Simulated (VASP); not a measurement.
# YSi2 (P6/mmm) in VASP: notebook

Runs on YSi2. Level: PBEsol. Tasks: single point.

Program: VASP 6.6.1. These are calculated values, not measurements. Logs are shortened: lines on timing, memory, paths and dates and some standing lists are left out, and cuts for length are marked.

## 1. The cell of the first run

The structure is hexagonal, space group P6/mmm (No. 191). Conventional cell: a = 3.830 Å, b = 3.830 Å, c = 4.140 Å, α = 90.00°, β = 90.00°, γ = 120.00°. Within 4.2 Å of Y (site symmetry 6/mmm) lie 12 Si at 3.03 Å and 8 Y at 3.83 to 4.14 Å. Within 2.9 Å of Si (site symmetry -6m2) lie 3 Si at 2.21 Å.

## 2. Single point, PBEsol

The input, INCAR:

```
SYSTEM = YSi2
ALGO = Normal
EDIFF = 1E-6
ENCUT = 500
GGA = PS
GGA_COMPAT = .False.
ISIF = 2
ISMEAR = 0
LASPH = .True.
LCHARG = .False.
LREAL = .False.
LWAVE = .False.
NBANDS = 16
NELM = 120
PREC = Accurate
SIGMA = 0.1
```

The input, KPOINTS:

```
k-points
0
Gamma
  6 6 4
  0 0 0
```

The input, POSCAR:

```
YSi2
1.0
    3.8300011707      0.0000000000      0.0000000000
   -1.9150005853      3.3168783103      0.0000000000
    0.0000000000      0.0000000000      4.1400000000
Y Si
1 2
Direct
    0.0000000000      0.0000000000      0.0000000000
    0.3333333333      0.6666666667      0.5000000000
    0.6666666667      0.3333333333      0.5000000000
```

Potentials or basis: VASP PAW PBE potentials, release 64 (Y_sv, Si).

The run is started by

```bash
cat potpaw_PBE.64/Y_sv/POTCAR potpaw_PBE.64/Si/POTCAR > POTCAR
mpirun -np 1 vasp_std > vasp.out
```

OUTCAR:

```text
SYSTEM = YSi2
   EDIFF = 1E-6
   ENCUT = 500
   GGA = PS
   ISIF = 2
   ISMEAR = 0
   LASPH = .True.
   LREAL = .False.
   NELM = 120
   PREC = Accurate

 ion  position               nearest neighbor table
   1  0.000  0.000  0.000-   2 3.03   3 3.03   2 3.03   3 3.03   2 3.03   2 3.03   3 3.03   3 3.03
                             3 3.03   3 3.03   2 3.03   2 3.03
   2  0.333  0.667  0.500-   3 2.21   3 2.21   3 2.21   1 3.03   1 3.03   1 3.03   1 3.03   1 3.03
                             1 3.03
   3  0.667  0.333  0.500-   2 2.21   2 2.21   2 2.21   1 3.03   1 3.03   1 3.03   1 3.03   1 3.03
                             1 3.03

  LATTYP: Found a hexagonal cell.
 ALAT       =     3.8300011707
 C/A-ratio  =     1.0809396174

  Lattice vectors:

 A1 = (   3.8300011707,   0.0000000000,   0.0000000000)
 A2 = (  -1.9150005853,   3.3168783103,   0.0000000000)
 A3 = (   0.0000000000,   0.0000000000,   4.1400000000)

Analysis of symmetry for initial positions (statically):
=====================================================================
 Subroutine PRICEL returns:
 Original cell was already a primitive cell.

 Routine SETGRP: Setting up the symmetry group for a
 hexagonal supercell.

 Subroutine GETGRP returns: Found 24 space group operations
 (whereof 24 operations were pure point group operations)
 out of a pool of 24 trial point group operations.

The static configuration has the point symmetry D_6h.

Analysis of symmetry for dynamics (positions and initial velocities):
=====================================================================
 Subroutine PRICEL returns:
 Original cell was already a primitive cell.

 Routine SETGRP: Setting up the symmetry group for a
 hexagonal supercell.

 Subroutine GETGRP returns: Found 24 space group operations
 (whereof 24 operations were pure point group operations)
 out of a pool of 24 trial point group operations.

The dynamic configuration has the point symmetry D_6h.

 Subroutine INISYM returns: Found 24 space group operations
 (whereof 24 operations are pure point group operations),
 and found     1 'primitive' translations

----------------------------------------------------------------------------------------

                                     Primitive cell
[... 86 lines left out ...]
   LASPH  =      T    aspherical Exc in radial PAW
   ENCUT  =  500.0 eV  36.75 Ry    6.06 a.u.   6.98  6.98  7.55*2*pi/ulx,y,z
   NELM   =    120;   NELMIN=  2; NELMDL= -5     # of ELM steps
   EDIFF  = 0.1E-05   stopping-criterion for ELM
   LREAL  =      F    real-space projection
   EDIFFG = 0.1E-04   stopping-criterion for IOM
   NSW    =      0    number of steps for IOM
   IBRION =     -1    ionic relax: 0-MD 1-quasi-New 2-CG
   NFREE  =      0    steps in history (QN), initial steepest desc. (CG)
   ISIF   =      2    stress and relaxation
   ISYM   =      2    0-nonsym 1-usesym 2-fastsym
   POTIM  = 0.5000    time-step for ionic-motion
   TEBEG  =    0.0;   TEEND  =   0.0 temperature during run
   PSTRESS=    0.0 pullay stress
   NELECT =      19.0000    total number of electrons
   NUPDOWN=      -1.0000    fix difference up-down
   EMIN   =  10.00;   EMAX   =-10.00  energy-range for DOS
   EFERMI =   0.00;   METHOD = LEGACY
   ISMEAR =     0;   SIGMA  =   0.10  broadening in eV -4-tet -1-fermi 0-gaus
   EFERMI_NEDOS =   21; number of points for ismear=-14 and -15
   IALGO  =     38    algorithm
   IMIX   =      4    mixing-type and parameters
     AMIX     =   0.40;   BMIX     =  1.00
     AMIX_MAG =   1.60;   BMIX_MAG =  1.00
  volume/ion in A,a.u.               =      17.53       118.31
  Fermi-wavevector in a.u.,A,eV,Ry     =   1.165959  2.203342 18.496566  1.359459
  Thomas-Fermi vector in A             =   2.302478
   LORBIT       =      0    0 simple, 1 ext, 2 COOP (PROOUT), +10 PAW based schemes
   GGA     = PS    functional components
   LHFCALC =     F    Hartree Fock is set to
   AEXX    =    0.0000 exact exchange contribution
   IVDW    =     0    specifies the selected vdW correction
   LEPSILON=     F    determine dielectric tensor
   LRPA    =     F    only Hartree local field effects (RPA)
 non-spin polarized calculation
 Gauss-broadening in eV      SIGMA  =   0.10
  energy-cutoff  :      500.00
  volume of cell :       52.59
 maximum number of plane-waves:      1345
 NGX is ok and might be reduce to    28
   NGX = 13   NGY = 13   NGZ = 15

 number of electron      18.9999999 magnetization

 Free energy of the ion-electron system (eV)
  ---------------------------------------------------
  ext. energy  EPLUGINS =         0.00000000
  ---------------------------------------------------
  free energy    TOTEN  =       -19.91879871 eV

  energy without entropy =      -19.91133492  energy(sigma->0) =      -19.91506682

 E-fermi :   8.1269     XC(G=0): -10.9970

 val. band max:        8.0381637799   @ k =   0.1667  -0.0000   0.0000
 cond. band min:       8.1881594243   @ k =   0.5000   0.0000   0.0000
 fundamental gap:      0.1499956444
 Fermi energy:         8.1268567927

 k-point     1 :       0.0000    0.0000    0.0000
  band No.  band energies     occupation
      1     -34.5934      2.00000
      2     -14.7363      2.00000
      3     -14.5587      2.00000
      4     -14.5587      2.00000
      5      -5.1124      2.00000
      6       4.4933      2.00000
[... 376 lines left out ...]
      3     -14.7434      2.00000
      4     -14.7434      2.00000
      5      -1.6256      2.00000
      6      -1.6256      2.00000
[... 8 lines left out ...]
     15      12.4979      0.00000
     16      12.4979      0.00000

------------------------ aborting loop because EDIFF is reached ----------------------------------------

  FORCE on cell =-STRESS in cart. coord.  units (eV):
  Direction    XX          YY          ZZ          XY          YZ          ZX
  --------------------------------------------------------------------------------------
  -------------------------------------------------------------------------------------
  Total        5.0044154      5.0044154     -0.6734639      0.0000000     -0.0000000     -0.0000000
  in kB      152.4527088    152.4527088    -20.5161613      0.0000000     -0.0000000     -0.0000000
  external PRESSURE =      94.7964188 kB  Pullay stress =       0.0000000 kB

 VOLUME and BASIS-vectors are now :
 -----------------------------------------------------------------------------
  energy-cutoff  :      500.00
  volume of cell :       52.59
      direct lattice vectors                 reciprocal lattice vectors
     3.830001171  0.000000000  0.000000000     0.261096526  0.150744150  0.000000000
    -1.915000585  3.316878310  0.000000000     0.000000000  0.301488299  0.000000000
     0.000000000  0.000000000  4.140000000     0.000000000  0.000000000  0.241545894

 POSITION                                       TOTAL-FORCE (eV/Angst)
 -----------------------------------------------------------------------------------
      0.00000      0.00000      0.00000         0.000000      0.000000     -0.000000
     -0.00000      2.21125      2.07000         0.000000      0.000000     -0.000000
      1.91500      1.10563      2.07000        -0.000000      0.000000      0.000000
 -----------------------------------------------------------------------------------
    total drift:                               -0.000000      0.000000      0.000000

  FREE ENERGIE OF THE ION-ELECTRON SYSTEM (eV)
  ---------------------------------------------------
  free  energy   TOTEN  =       -19.9187987097 eV

  energy  without entropy=      -19.9113349211  energy(sigma->0) =      -19.91506682
```

OSZICAR:

```text
N       E                     dE             d eps       ncg     rms          rms(c)
DAV:   1     0.450459410371E+02    0.45046E+02   -0.86959E+03   672   0.105E+03
DAV:   2    -0.186280095278E+02   -0.63674E+02   -0.62124E+02   888   0.207E+02
DAV:   3    -0.209096966349E+02   -0.22817E+01   -0.22726E+01  1016   0.284E+01
DAV:   4    -0.209605630884E+02   -0.50866E-01   -0.50859E-01   808   0.417E+00
DAV:   5    -0.209613718285E+02   -0.80874E-03   -0.80873E-03  1040   0.454E-01    0.272E+01
DAV:   6    -0.200185531109E+02    0.94282E+00   -0.20419E+00   808   0.676E+00    0.193E+01
DAV:   7    -0.199552492893E+02    0.63304E-01   -0.11016E+00   960   0.517E+00    0.500E+00
DAV:   8    -0.199251182994E+02    0.30131E-01   -0.41631E-01   816   0.324E+00    0.515E-01
DAV:   9    -0.199193528582E+02    0.57654E-02   -0.51735E-02   776   0.115E+00    0.291E-01
DAV:  10    -0.199187833486E+02    0.56951E-03   -0.29514E-03   776   0.338E-01    0.275E-01
DAV:  11    -0.199188102372E+02   -0.26889E-04   -0.21649E-04   904   0.107E-01    0.750E-02
DAV:  12    -0.199187974417E+02    0.12796E-04   -0.59532E-05   888   0.455E-02    0.319E-02
DAV:  13    -0.199187985885E+02   -0.11468E-05   -0.49637E-06   832   0.150E-02    0.773E-03
DAV:  14    -0.199187987097E+02   -0.12119E-06   -0.83958E-07   536   0.595E-03
   1 F= -.19918799E+02 E0= -.19915067E+02  d E =-.746379E-02
```

stdout:

```text
POSCAR found type information on POSCAR Y Si
 POSCAR found :  2 types and       3 ions
 scaLAPACK will be used
 -----------------------------------------------------------------------------
|                                                                             |
|                                                                             |
|     You enforced a specific xc type in the INCAR file but a different       |
|     I HOPE YOU KNOW WHAT YOU ARE DOING!                                     |
|                                                                             |
 -----------------------------------------------------------------------------

 LDA part: xc-table for (Slater+PW92), standard interpolation
 POSCAR, INCAR and KPOINTS ok, starting setup
 FFT: planning ... GRIDC
 FFT: planning ... GRID_SOFT
 FFT: planning ... GRID
 WAVECAR not read
 entering main loop
```

It took 21 s on 1 thread of Intel Xeon 8481C, shared host; peak memory 0.17 GiB.

Results:

| Property | Result |
| --- | --- |
| Free energy | -19.9188 eV |
| Pressure | 9.5 GPa |
| Band gap on the k mesh | zero (an odd number of electrons rules out a gap without spin polarisation) |

Stress tensor (GPa, compression positive):
```
15.25  0.00  0.00
 0.00 15.25  0.00
 0.00  0.00 -2.05
```

Caveat: the k points lie up to 0.38 Å⁻¹ apart, too coarse for converged energies and pressures of a metal; the PAW data sets were made with another functional, which shifts forces and pressure a little; an odd number of electrons without spin polarisation forces a metal; a magnetic or distorted state may lie lower.

## 3. Single point, PBEsol

This run uses another cell than the first one, of 18.59 Å³/atom.

The input, INCAR:

```
  ALGO = Normal
  EDIFF = 1E-6
  ENCUT = 520
  GGA = PS
  ISIF = 2
  ISMEAR = 0
  LASPH = T
  LCHARG = F
  LREAL = F
  LWAVE = F
  NBANDS = 16
  NELM = 100
  PREC = Accurate
  SIGMA = 0.1
```

The input, KPOINTS:

```
k-points
0
Gamma
  12 12 12
```

The input, POSCAR:

```
YSi2
1.0
    4.0624960435      0.0000000000      0.0000000000
   -2.0312480217      3.5182247765      0.0000000000
    0.0000000000      0.0000000000      3.9023792059
Y Si
1 2
Direct
    0.0000000000      0.0000000000      0.0000000000
    0.3333333333      0.6666666667      0.5000000000
    0.6666666667      0.3333333333      0.5000000000
```

Potentials or basis: VASP PAW PBE potentials, release 64 (Y_sv, Si).

The run is started by

```bash
cat potpaw_PBE.64/Y_sv/POTCAR potpaw_PBE.64/Si/POTCAR > POTCAR
mpirun -np 1 vasp_std > vasp.out
```

Run time: 51 s. Hardware: 1 thread of Intel Xeon 8481C, shared host; peak memory 0.28 GiB.

Results (log left out):

| Property | Result |
| --- | --- |
| Free energy | -20.1746 eV |
| Pressure | 0.0 GPa |
| Band gap on the k mesh | zero (an odd number of electrons rules out a gap without spin polarisation) |

Levels at points of the mesh, in eV from the Fermi level:
```csv
k point,band 7,band 8,band 9,band 10,band 11,band 12,band 13,band 14
"(0.00, 0.00, 0.00)",-3.49,-2.03,-1.44,-1.20,1.06,1.06,2.62,2.62
"(0.50, 0.00, 0.00)",-3.92,-2.70,-2.31,1.09,1.63,2.85,2.90,3.20
"(0.00, 0.00, 0.50)",-2.50,-2.50,-1.22,-1.22,-0.03,0.54,0.54,2.47
"(0.50, 0.00, 0.50)",-4.56,-3.43,-3.25,-0.27,3.55,3.65,4.09,4.20
```

Caveat: the PAW data sets were made with another functional, which shifts forces and pressure a little; an odd number of electrons without spin polarisation forces a metal; a magnetic or distorted state may lie lower.

The gap in the log of VASP goes by the Fermi energy; the results here count the filled bands.